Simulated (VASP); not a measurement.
# YSi2Ir2: pressure against volume, fitted and tested on a withheld row

System: YSi2Ir2, 1 Y, 2 Si and 2 Ir in the cell, space group I4/mmm. From the study “YSi2Ir2: structure and properties in VASP”.

Method: LDA; plane waves and PAW (Y_sv, Si, Ir) (VASP 6.6.1). Settings shared by all rows: PAW datasets (Y_sv, Si, Ir), PAW release LDA 64, 5×5×5 k-mesh, ENCUT 400 eV, ISMEAR 1, SIGMA 0.2 eV. Spin-orbit coupling is left out, and with elements this heavy it would split and shift bands near the Fermi level. The k-sampling is coarse for a metal, so the Fermi level, pressures and the shape of the cell carry errors. With an odd electron count and no spin the cell is a metal by construction. No search among competing phases was made, and a listed structure need not be the one stable at ambient conditions. All values are for a static lattice at zero temperature.

Each row is one run; the cell is scaled evenly and the fractional positions agree within 0.0002.

The table, with one value held back:

| volume (Å³/atom) | pressure (GPa) |
| --- | --- |
| 14.963 | 15.24 |
| 15.281 | ? |
| 15.599 | 4.52 |
| 15.918 | -0.01 |
| 16.236 | -4.08 |
| 16.554 | -7.71 |
| 16.873 | -10.96 |

Fit the rows given and predict the pressure at volume = 15.281 Å³/atom.

**Law.** The bulk modulus is B = −dP/d ln V, and it changes with volume, so the pressure is fitted as a parabola in u = ln(V/15.918). In symbols, P = c0 + c1 u + c2 u², with pressure in GPa.

**Fit.** Least squares on 6 rows gives c0 = -0.017304, c1 = -216.058 and c2 = 490.578.

| volume (Å³/atom) | u | computed | fit | computed − fit |
| --- | --- | --- | --- | --- |
| 14.963 | -0.06187 | 15.24 | 15.228 | 0.012 |
| 15.599 | -0.020244 | 4.52 | 4.558 | -0.038 |
| 15.918 | 0 | -0.01 | -0.017 | 0.007 |
| 16.236 | 0.01978 | -4.08 | -4.099 | 0.019 |
| 16.554 | 0.039177 | -7.71 | -7.729 | 0.019 |
| 16.873 | 0.058264 | -10.96 | -10.940 | -0.020 |

At V = 15.918, where u = 0, the slope gives B = −dP/d ln V = 216 GPa. The fit crosses zero pressure at u = -8.0e-5, V = 15.92 Å³/atom.

Shape and fractional positions are held, so this modulus can lie above that of a cell free to relax.

**Prediction.** At volume = 15.281 Å³/atom, u = -0.04084, so the law predicts 9.625 GPa. The computed value is 9.59 GPa, 0.035 below the prediction (0.4 % of it). The row lies between fitted rows, so this is an interpolation. The miss is 1.6 times the rms residual of the fit, 0.021.

Measured cost of this study's runs, whether or not they are used above (VASP, SCF, LDA, YSi2Ir2, 5 atoms, k-mesh 5×5×5, cutoff 400 eV): 7 runs, 9 to 10 s each, on 4 MPI ranks of Intel Xeon Platinum 8259CL at 2.50GHz (Skylake/Cascade Lake), shared host.

[Hosts, paths, dates, database ids (printed as entryN), source tags and the programs' standing remarks are cut or masked in the printed files.]

[A measured line is paired with the nearest computed mode of its activity, which favours agreement.]

[In band tables of VASP the shares of atoms and orbitals are scaled to a sum of 1 inside the atoms' spheres.]
